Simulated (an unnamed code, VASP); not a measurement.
# C212N3 in two plane-wave programs, part 2 of 2

Aim: how closely do two programs agree when they are given the same cell, functional and k mesh? Of the first pair: The structure shown is the start of the unnamed-code relaxation below; VASP solves that cell, so the two are compared at the walk's first step.

VASP 6.6.1 and the unnamed code.

So far. Step 3 (VASP: single point, PBE, start cell, pair 1): The run ends at a pressure of 0.34 GPa, with forces up to 3.2 eV/Å.

### 6. VASP: single point, PBE, relaxed atoms in a fixed cell, pair 2

Level of this step: PBE, spin-polarised from a ferromagnetic start; plane waves and PAW (C, N) (VASP).

The same cell, functional, mesh and smearing now go to VASP, with its own data sets.

INCAR reads:

```
SYSTEM = C212N3
PREC = Accurate
ENCUT = 520
EDIFF = 1E-06
NELM = 200
ISMEAR = -1
SIGMA = 0.01
LREAL = Auto
ALGO = Normal
GGA = PE
NBANDS = 582
ISPIN = 2
MAGMOM = 0 0 0 0 0 0 0 0 0 0 0 0 0 0 0 0 0 -0 -0 0 0 0 0 0 0 0 0 0 0 0 0 0 -0 -0 0 -0 0 0 0 0 -0 -0 -0 -0 0 0 0 0 -0 0 -0 0 0 0 0 0 -0 -0 -0 -0 0 0 0 0 -0 -0 -0 0 0 0 0 0 0 0 0 0 0 0 0 0 -0 0 -0 -0 0 0 0 0 -0 -0 -0 -0 0 0 0 0 0 -0 -0 -0 0 0 0 0 0 0 0 0.32 -0 -0 -0 -0 0 0 0 0 -0 -0 -0 -0 0 0 0 0 -0 -0 -0 -0 0 0 0 0 -0 -0 -0.01 0 0 0 0.03 0 -0 -0 0 0 0 0 0 0 -0 -0 -0 -0 0 0 0 0 -0 -0 -0 0 0 0 0 0 -0 -0 -0 -0 0 0 0 0 -0 -0 -0 -0 0 0 0 0 -0 -0.01 -0 0 0 0.03 0 0 -0 -0 -0 0 0 0 0 0 -0.01 -0 -0 0 0.03 0 0 0 -0 -0 -0 -0 0 0 0 0 0.02 0.02 0.02
LORBIT = 11
LWAVE = .FALSE.
LCHARG = .FALSE.
ISIF = 2
NUPDOWN = 1
LASPH = .TRUE.
GGA_COMPAT = .FALSE.
```

POSCAR reads:

```
C212N3
1.0
   10.7147452500      0.0000000000      0.0000000000
    0.0000000000     10.7147452500      0.0000000000
    0.0000000000      0.0000000000     10.7147452500
C N
212 3
Direct
    0.0001100000      0.9999200000      0.1666000000
    0.0001100000      0.1665500000      0.9999600000
[... 13 atom lines left out ...]
    0.2494900000      0.2493000000      0.5836900000
[... 15 atom lines left out ...]
    0.2494900000      0.5836400000      0.2493400000
[... 2 atom lines left out ...]
    0.1683400000      0.3341100000      0.3341500000
    0.1670900000      0.5000100000      0.5000600000
[... 2 atom lines left out ...]
    0.2525200000      0.4185800000      0.4186200000
    0.2520500000      0.5816400000      0.5816800000
[... 6 atom lines left out ...]
    0.2490500000      0.4162500000      0.7509800000
[... 15 atom lines left out ...]
    0.2490500000      0.7509400000      0.4163000000
[... 16 atom lines left out ...]
    0.5838300000      0.2493000000      0.2493500000
[... 3 atom lines left out ...]
    0.5002000000      0.1669100000      0.5000600000
[... 1 atom line left out ...]
    0.4187700000      0.2523400000      0.4186300000
[... 1 atom line left out ...]
    0.5818300000      0.2518600000      0.5816900000
[... 5 atom lines left out ...]
    0.4164400000      0.2488600000      0.7509800000
[... 2 atom lines left out ...]
    0.3342900000      0.3341000000      0.1681900000
[... 2 atom lines left out ...]
    0.5002000000      0.5000100000      0.1669500000
    0.4187700000      0.4185800000      0.2523800000
[... 2 atom lines left out ...]
    0.5818300000      0.5816400000      0.2519100000
    0.3348200000      0.3346400000      0.5038200000
    0.3348200000      0.5037900000      0.3346800000
    0.5039700000      0.3346400000      0.3346800000
    0.5911100000      0.5909300000      0.5909700000
[... 1 atom line left out ...]
    0.3339600000      0.4963900000      0.6663800000
    0.4965800000      0.3337700000      0.6663900000
    0.4999500000      0.4997600000      0.8330500000
[... 1 atom line left out ...]
    0.4172300000      0.5818000000      0.7487900000
    0.5819800000      0.4170400000      0.7487900000
[... 5 atom lines left out ...]
    0.4164500000      0.7509400000      0.2489000000
[... 3 atom lines left out ...]
    0.3339600000      0.6663400000      0.4964300000
[... 1 atom line left out ...]
    0.4965800000      0.6663400000      0.3338100000
    0.4999500000      0.8330100000      0.4998100000
    0.4172300000      0.7487500000      0.5818400000
[... 1 atom line left out ...]
    0.5819800000      0.7487500000      0.4170800000
[... 3 atom lines left out ...]
    0.5003100000      0.6653800000      0.6654200000
[... 18 atom lines left out ...]
    0.7511300000      0.2488600000      0.4163000000
[... 14 atom lines left out ...]
    0.7511300000      0.4162600000      0.2489000000
[... 3 atom lines left out ...]
    0.6665200000      0.3337600000      0.4964400000
    0.6665300000      0.4963900000      0.3338100000
[... 1 atom line left out ...]
    0.8331900000      0.4997600000      0.4998000000
    0.7489400000      0.4170400000      0.5818400000
    0.7489400000      0.5818000000      0.4170800000
[... 3 atom lines left out ...]
    0.6655700000      0.5001200000      0.6654200000
[... 14 atom lines left out ...]
    0.6655700000      0.6653800000      0.5001600000
[... 15 atom lines left out ...]
    0.4110100000      0.4108100000      0.5906000000
    0.4110100000      0.5905600000      0.4108600000
    0.5907500000      0.4108200000      0.4108700000
```

KPOINTS reads:

```
Automatic mesh
0
Gamma
1 1 1
0 0 0
```

PAW data sets: C and N (PBE family, release 64).

Launch:

```console
> export OMP_NUM_THREADS=3
> mpirun -np 1 vasp_gam
```

Log:

```text
[... set-up lines as in an earlier step ...]
 entering main loop
       N       E                     dE             d eps       ncg     rms          rms(c)
DAV:   1     0.617163550233E+04    0.61716E+04   -0.52588E+05  2336   0.155E+03
DAV:   2    -0.141911881028E+04   -0.75908E+04   -0.71062E+04  3052   0.354E+02
DAV:   3    -0.200020413237E+04   -0.58109E+03   -0.57498E+03  2944   0.937E+01
DAV:   4    -0.201355932439E+04   -0.13355E+02   -0.13292E+02  2912   0.154E+01
[...]
DAV:  14    -0.194625581456E+04   -0.93691E-04   -0.63575E-05  2784   0.133E-02    0.128E-02
DAV:  15    -0.194625582326E+04   -0.86982E-05   -0.13060E-05  2832   0.586E-03    0.522E-03
DAV:  16    -0.194625582290E+04    0.35038E-06   -0.11697E-06  1976   0.169E-03
   1 F= -.19462558E+04 E0= -.19462558E+04  d E =-.159554E-12  mag=     1.0000
```

From OUTCAR (step 6):

```text
 magnetization (x)
# of ion       s       p       d       tot
------------------------------------------
    1       -0.000   0.000   0.000   0.000
    2       -0.000   0.000   0.000   0.000
    3       -0.000   0.000   0.000   0.000
    4        0.000   0.000   0.000   0.000
    5        0.000   0.000   0.000   0.000
    6        0.000   0.000   0.000   0.000
[...]
213        0.003   0.017   0.000   0.020
  214        0.003   0.017   0.000   0.020
  215        0.003   0.017   0.000   0.020
--------------------------------------------------
tot          0.070   0.560   0.000   0.630
```

The run ends at a pressure of 0.42 GPa, with forces up to 0.031 eV/Å.

### 7. Side by side

What differs besides the data sets and the points named for the pairs above, as far as they apply: site moments are counted in spheres of each program's own size. Total energies have different zeros and are not compared.

Both answers:

```
                             quantity  unnamed  VASP  difference
total moment, fixed by the input (μB)    1.00  1.00        0.00
                  moment on C108 (μB)    0.32  0.42       -0.11
```

### 8. Outcome

| Property | Result |
| --- | --- |
| r.m.s. force difference (single point, PBE, start cell, pair 1) | 2.3 % of the r.m.s. force |
| difference in moment on C108 (single point, PBE, relaxed atoms in a fixed cell, pair 2) | -0.11 μB |

**Reading.** The r.m.s. force difference is 2.3 % of the r.m.s. force (single point, PBE, start cell, pair 1), within the 3 % picked in this series as the mark of a large difference. Such differences can come from data sets, numerical settings and the points named under the comparisons, not from the functional's error against experiment.

[Lines on the potential files, build, host, timing and source positions are cut from VASP's logs without a mark.]

[Logs are printed without paths, hosts, clocks, repeated set-up lines and the standing remarks that a program may print on its own settings, such as how far it seeks lower states.]

[Hosts, paths, dates, database ids (printed as entryN), source tags and the programs' standing remarks are cut or masked in the printed files.]

[VASP runs that did not converge can be left out without a line of their own.]
